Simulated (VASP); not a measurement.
# Rb2Pd (I4/mmm) in VASP: single point with PBEsol

Aim: the single point of Rb2Pd with PBEsol.

Program: VASP 6.6.1. These are calculated values, not measurements. Logs are shortened: lines on timing, memory, paths and dates and some standing lists are left out, and cuts for length are marked.

### 1 The cell of the first run

The structure is tetragonal, space group I4/mmm (No. 139). The conventional cell has a = 5.548 Å, b = 5.548 Å, c = 7.241 Å, α = 90.00°, β = 90.00°, γ = 90.00°. Within 4.4 Å of Rb (site symmetry -4m2) lie 4 Pd at 3.31 Å and 6 Rb at 3.62 to 3.92 Å. Pd (site symmetry 4/mmm) has 8 Rb at 3.31 Å within 4.4 Å.

### 2 Single point, PBEsol (37.15 Å³/atom)

File INCAR:

```
SYSTEM = Rb2Pd
PREC = Accurate ; ENCUT = 520
EDIFF = 1E-6 ; ISMEAR = 0
SIGMA = 0.05 ; LREAL = .FALSE.
LASPH = .TRUE. ; NELM = 60
ALGO = Normal ; ISIF = 2
LWAVE = .FALSE. ; LCHARG = .FALSE.
GGA = PS ; NBANDS = 21
```

File KPOINTS:

```
Automatic mesh
0
G
  8 8 8
  0 0 0
```

File POSCAR:

```
Rb2Pd
1.0
    0.0000000000      3.9231932688      3.6203227484
    3.9231932688      0.0000000000      3.6203227484
    3.9231932688      3.9231932688      0.0000000000
Rb Pd
2 1
Direct
    0.2500000000      0.2500000000      0.2500000000
    0.7500000000      0.7500000000      0.7500000000
    0.0000000000      0.0000000000      0.0000000000
```

Potentials or basis: VASP PAW PBE potentials, release 64 (Rb_sv, Pd).

Run with:

```sh
> cat potpaw_PBE.64/Rb_sv/POTCAR potpaw_PBE.64/Pd/POTCAR > POTCAR
> mpirun -np 1 vasp_std > vasp.out
```

OUTCAR:

```text
SYSTEM = Rb2Pd
   PREC = Accurate
   ENCUT = 520
   EDIFF = 1E-6
   ISMEAR = 0
   LREAL = .FALSE.
   LASPH = .TRUE.
   NELM = 60
   ISIF = 2
   GGA = PS

 ion  position               nearest neighbor table
   1  0.250  0.250  0.250-   3 3.31   3 3.31   3 3.31   3 3.31   2 3.62   2 3.62   2 3.92   2 3.92
                             2 3.92   2 3.92
   2  0.750  0.750  0.750-   3 3.31   3 3.31   3 3.31   3 3.31   1 3.62   1 3.62   1 3.92   1 3.92
                             1 3.92   1 3.92
   3  0.000  0.000  0.000-   2 3.31   1 3.31   2 3.31   1 3.31   2 3.31   2 3.31   1 3.31   1 3.31

  LATTYP: Found a body centered tetragonal cell.
 ALAT       =     5.5482331285
 C/A-ratio  =     1.3050362753

  Lattice vectors:

 A1 = (   0.0000000000,  -3.9231932688,  -3.6203227484)
 A2 = (   0.0000000000,   3.9231932688,  -3.6203227484)
 A3 = (   3.9231932688,   0.0000000000,   3.6203227484)

Analysis of symmetry for initial positions (statically):
=====================================================================
 Subroutine PRICEL returns:
 Original cell was already a primitive cell.

 Routine SETGRP: Setting up the symmetry group for a
 body centered tetragonal supercell.

 Subroutine GETGRP returns: Found 16 space group operations
 (whereof 16 operations were pure point group operations)
 out of a pool of 16 trial point group operations.

The static configuration has the point symmetry D_4h.

Analysis of symmetry for dynamics (positions and initial velocities):
=====================================================================
 Subroutine PRICEL returns:
 Original cell was already a primitive cell.

 Routine SETGRP: Setting up the symmetry group for a
 body centered tetragonal supercell.

 Subroutine GETGRP returns: Found 16 space group operations
 (whereof 16 operations were pure point group operations)
 out of a pool of 16 trial point group operations.

The dynamic configuration has the point symmetry D_4h.

 Subroutine INISYM returns: Found 16 space group operations
 (whereof 16 operations are pure point group operations),
 and found     1 'primitive' translations

----------------------------------------------------------------------------------------

                                     Primitive cell

  volume of cell :     111.4440

  direct lattice vectors                    reciprocal lattice vectors
     0.000000000  3.923193269  3.620322748    -0.127447201  0.127447201  0.138109234
     3.923193269  0.000000000  3.620322748     0.127447201 -0.127447201  0.138109234
     3.923193269  3.923193269  0.000000000     0.127447201  0.127447201 -0.138109234

  length of vectors
     5.338368873  5.338368873  5.548233129     0.227067695  0.227067695  0.227067695

  position of ions in fractional coordinates (direct lattice)
     0.250000000  0.250000000  0.250000000
     0.750000000  0.750000000  0.750000000
     0.000000000  0.000000000  0.000000000

  ion indices of the primitive-cell ions
   primitive index   ion index
                 1           1
                 2           2
                 3           3

----------------------------------------------------------------------------------------

 KPOINTS: Automatic mesh

Automatic generation of k-mesh.
 Grid dimensions read from file:
 generate k-points for:    8    8    8

 Generating k-lattice:

  Cartesian coordinates                     Fractional coordinates (reciprocal lattice)
    -0.015930900  0.015930900  0.017263654     0.125000000 -0.000000000  0.000000000
     0.015930900 -0.015930900  0.017263654    -0.000000000  0.125000000  0.000000000
     0.015930900  0.015930900 -0.017263654     0.000000000  0.000000000  0.125000000

  Length of vectors
     0.028383462  0.028383462  0.028383462

  Shift w.r.t. Gamma in fractional coordinates (k-lattice)
     0.000000000  0.000000000  0.000000000

 Subroutine IBZKPT returns following result:
 ===========================================

 Found     59 irreducible k-points:

 Following reciprocal coordinates:
            Coordinates               Weight
  0.000000  0.000000  0.000000      1.000000
  0.125000  0.000000  0.000000      8.000000
  0.250000  0.000000  0.000000      8.000000
  0.375000 -0.000000  0.000000      8.000000
  0.500000  0.000000  0.000000      4.000000
  0.125000  0.125000  0.000000      2.000000
[... 16 lines left out ...]
  0.250000 -0.000000  0.125000     16.000000
  0.375000 -0.000000  0.125000     16.000000
 [... further k-points ...]
   k-points           NKPTS =     59   k-points in BZ     NKDIM =     59   number of bands    NBANDS=     21
   number of dos      NEDOS =    301   number of ions     NIONS =      3
   total plane-waves  NPLWV =  67200
   dimension x,y,z NGX =    40 NGY =   40 NGZ =   42
   dimension x,y,z NGXF=    80 NGYF=   80 NGZF=   84
   ions per type =               2   1
   NGX,Y,Z   is equivalent  to a cutoff of  12.46, 12.46, 12.58 a.u.
   NGXF,Y,Z  is equivalent  to a cutoff of  24.91, 24.91, 25.17 a.u.
 SYSTEM =  Rb2Pd
   PREC   = accura    normal or accurate (medium, high low for compatibility)
   ISTART =      0    job   : 0-new  1-cont  2-samecut
   ICHARG =      2    charge: 1-file 2-atom 10-const
   ISPIN  =      1    spin polarized calculation?
   LNONCOLLINEAR =      F non collinear calculations
   LSORBIT =      F    spin-orbit coupling
   LASPH  =      T    aspherical Exc in radial PAW
   ENCUT  =  520.0 eV  38.22 Ry    6.18 a.u.   9.93  9.93 10.32*2*pi/ulx,y,z
   NELM   =     60;   NELMIN=  2; NELMDL= -5     # of ELM steps
   EDIFF  = 0.1E-05   stopping-criterion for ELM
   LREAL  =      F    real-space projection
   EDIFFG = 0.1E-04   stopping-criterion for IOM
   NSW    =      0    number of steps for IOM
   IBRION =     -1    ionic relax: 0-MD 1-quasi-New 2-CG
   NFREE  =      0    steps in history (QN), initial steepest desc. (CG)
   ISIF   =      2    stress and relaxation
   ISYM   =      2    0-nonsym 1-usesym 2-fastsym
   POTIM  = 0.5000    time-step for ionic-motion
   TEBEG  =    0.0;   TEEND  =   0.0 temperature during run
   PSTRESS=    0.0 pullay stress
   NELECT =      28.0000    total number of electrons
   NUPDOWN=      -1.0000    fix difference up-down
   EMIN   =  10.00;   EMAX   =-10.00  energy-range for DOS
   EFERMI =   0.00;   METHOD = LEGACY
   ISMEAR =     0;   SIGMA  =   0.05  broadening in eV -4-tet -1-fermi 0-gaus
   EFERMI_NEDOS =   21; number of points for ismear=-14 and -15
   IALGO  =     38    algorithm
   IMIX   =      4    mixing-type and parameters
     AMIX     =   0.40;   BMIX     =  1.00
     AMIX_MAG =   1.60;   BMIX_MAG =  1.00
  volume/ion in A,a.u.               =      37.15       250.69
  Fermi-wavevector in a.u.,A,eV,Ry     =   1.033020  1.952124 14.519182  1.067130
  Thomas-Fermi vector in A             =   2.167246
   LORBIT       =      0    0 simple, 1 ext, 2 COOP (PROOUT), +10 PAW based schemes
   GGA     = PS    functional components
   LHFCALC =     F    Hartree Fock is set to
   AEXX    =    0.0000 exact exchange contribution
   IVDW    =     0    specifies the selected vdW correction
   LEPSILON=     F    determine dielectric tensor
   LRPA    =     F    only Hartree local field effects (RPA)
 non-spin polarized calculation
 Gauss-broadening in eV      SIGMA  =   0.05
  energy-cutoff  :      520.00
  volume of cell :      111.44
 maximum number of plane-waves:      3042
   NGX = 19   NGY = 19   NGZ = 21

 number of electron      28.0000001 magnetization

 Free energy of the ion-electron system (eV)
  ---------------------------------------------------
  ext. energy  EPLUGINS =         0.00000000
  ---------------------------------------------------
  free energy    TOTEN  =        -7.26334642 eV

  energy without entropy =       -7.26334642  energy(sigma->0) =       -7.26334642

 E-fermi :   1.7420     XC(G=0):  -8.0471

 val. band max:        1.4944354645   @ k =  -0.2500   0.2500   0.5000
 cond. band min:       2.2565964246   @ k =   0.5000   0.0000   0.5000
 fundamental gap:      0.7621609600
 Fermi energy:         1.7419904175

 k-point     1 :       0.0000    0.0000    0.0000
  band No.  band energies     occupation
      1     -25.7948      2.00000
      2     -25.6407      2.00000
      3     -10.3394      2.00000
      4     -10.0296      2.00000
      5     -10.0296      2.00000
      6      -9.6980      2.00000
[... 13 lines left out ...]
     20       6.5788      0.00000
     21      10.0545      0.00000

 k-point     2 :       0.1250    0.0000    0.0000
  band No.  band energies     occupation
      1     -25.7887      2.00000
      2     -25.6464      2.00000
      3     -10.3138      2.00000
      4     -10.0206      2.00000
      5     -10.0195      2.00000
      6      -9.7210      2.00000
[... 13 lines left out ...]
     20       7.1048      0.00000
     21       9.0237      0.00000

 k-point     3 :       0.2500    0.0000    0.0000
  band No.  band energies     occupation
      1     -25.7715      2.00000
      2     -25.6628      2.00000
      3     -10.2400      2.00000
      4      -9.9953      2.00000
      5      -9.9895      2.00000
      6      -9.7814      2.00000
[... 13 lines left out ...]
     20       7.6473      0.00000
     21       8.1764      0.00000

 k-point     4 :       0.3750   -0.0000    0.0000
  band No.  band energies     occupation
      1     -25.7461      2.00000
      2     -25.6873      2.00000
      3     -10.1273      2.00000
      4      -9.9573      2.00000
      5      -9.9422      2.00000
      6      -9.8644      2.00000
[... 13 lines left out ...]
     20       6.8645      0.00000
     21       7.6761      0.00000

 k-point     5 :       0.5000    0.0000    0.0000
  band No.  band energies     occupation
      1     -25.7169      2.00000
      2     -25.7162      2.00000
      3     -10.0008      2.00000
      4      -9.9801      2.00000
      5      -9.9110      2.00000
      6      -9.8892      2.00000
[... 13 lines left out ...]
     20       6.5935      0.00000
     21       7.4166      0.00000

 k-point     6 :       0.1250    0.1250    0.0000
  band No.  band energies     occupation
      1     -25.7822      2.00000
      2     -25.6528      2.00000
      3     -10.2193      2.00000
      4     -10.0504      2.00000
      5     -10.0504      2.00000
      6      -9.6952      2.00000
[... 13 lines left out ...]
     20       7.4572      0.00000
     21       9.1605      0.00000

 k-point     7 :       0.2500    0.1250    0.0000
  band No.  band energies     occupation
      1     -25.7655      2.00000
      2     -25.6688      2.00000
      3     -10.0880      2.00000
      4     -10.0591      2.00000
      5     -10.0572      2.00000
      6      -9.8634      2.00000
[... 13 lines left out ...]
     20       8.0947      0.00000
     21       8.4283      0.00000
[... 291 lines left out ...]
      1     -25.7327      2.00000
      2     -25.6982      2.00000
      3     -10.4933      2.00000
      4     -10.1246      2.00000
      5     -10.1032      2.00000
      6      -9.6688      2.00000
[... 13 lines left out ...]
     20       6.5516      0.00000
     21       6.6646      0.00000

 k-point    21 :       0.5000    0.5000    0.0000
  band No.  band energies     occupation
      1     -25.7225      2.00000
      2     -25.7080      2.00000
      3     -10.5260      2.00000
      4     -10.1677      2.00000
      5     -10.1677      2.00000
      6      -9.5991      2.00000
[... 13 lines left out ...]
     20       6.0762      0.00000
     21       7.1499      0.00000

 k-point    22 :       0.1250    0.0000    0.1250
  band No.  band energies     occupation
      1     -25.7893      2.00000
      2     -25.6456      2.00000
      3     -10.3495      2.00000
      4     -10.0387      2.00000
      5      -9.9620      2.00000
      6      -9.7921      2.00000
[... 13 lines left out ...]
     20       7.1869      0.00000
     21       9.0145      0.00000

 k-point    23 :       0.2500   -0.0000    0.1250
  band No.  band energies     occupation
      1     -25.7786      2.00000
      2     -25.6556      2.00000
      3     -10.3327      2.00000
      4     -10.0373      2.00000
      5      -9.8934      2.00000
      6      -9.8858      2.00000
[... 13 lines left out ...]
     20       7.8885      0.00000
     21       8.2122      0.00000

 k-point    24 :       0.3750   -0.0000    0.1250
  band No.  band energies     occupation
      1     -25.7585      2.00000
      2     -25.6748      2.00000
      3     -10.2660      2.00000
      4     -10.0173      2.00000
      5      -9.9754      2.00000
      6      -9.8217      2.00000
[... 13 lines left out ...]
     20       7.2866      0.00000
     21       7.6320      0.00000

 [... further k-points ...]

------------------------ aborting loop because EDIFF is reached ----------------------------------------

  FORCE on cell =-STRESS in cart. coord.  units (eV):
  Direction    XX          YY          ZZ          XY          YZ          ZX
  --------------------------------------------------------------------------------------
  -------------------------------------------------------------------------------------
  Total        0.9733386      0.9733386      1.9092840      0.0000000     -0.0000000      0.0000000
  in kB       13.9932264     13.9932264     27.4488677      0.0000000     -0.0000000      0.0000000
  external PRESSURE =      18.4784401 kB  Pullay stress =       0.0000000 kB

 VOLUME and BASIS-vectors are now :
 -----------------------------------------------------------------------------
  energy-cutoff  :      520.00
  volume of cell :      111.44
      direct lattice vectors                 reciprocal lattice vectors
     0.000000000  3.923193269  3.620322748    -0.127447201  0.127447201  0.138109234
     3.923193269  0.000000000  3.620322748     0.127447201 -0.127447201  0.138109234
     3.923193269  3.923193269  0.000000000     0.127447201  0.127447201 -0.138109234

 POSITION                                       TOTAL-FORCE (eV/Angst)
 -----------------------------------------------------------------------------------
      1.96160      1.96160      1.81016        -0.000000     -0.000000      0.000000
      5.88479      5.88479      5.43048         0.000000      0.000000     -0.000000
      0.00000      0.00000      0.00000        -0.000000      0.000000     -0.000000
 -----------------------------------------------------------------------------------
    total drift:                               -0.000000     -0.000000      0.000000

  FREE ENERGIE OF THE ION-ELECTRON SYSTEM (eV)
  ---------------------------------------------------
  free  energy   TOTEN  =        -7.2633464202 eV

  energy  without entropy=       -7.2633464202  energy(sigma->0) =       -7.26334642
```

Wall time 1.8 min (1 thread of Intel Xeon Platinum 8488C (Sapphire Rapids), shared host); peak memory 0.33 GiB.

What came out:

| Property | Result |
| --- | --- |
| Free energy | -7.2633 eV |
| Pressure | 1.8 GPa |
| Band gap on the k mesh | 0.76 eV (least direct gap 0.78 eV) |

Caveat: the PAW data sets were made with another functional, which shifts forces and pressure a little. A k mesh can miss the band edges.
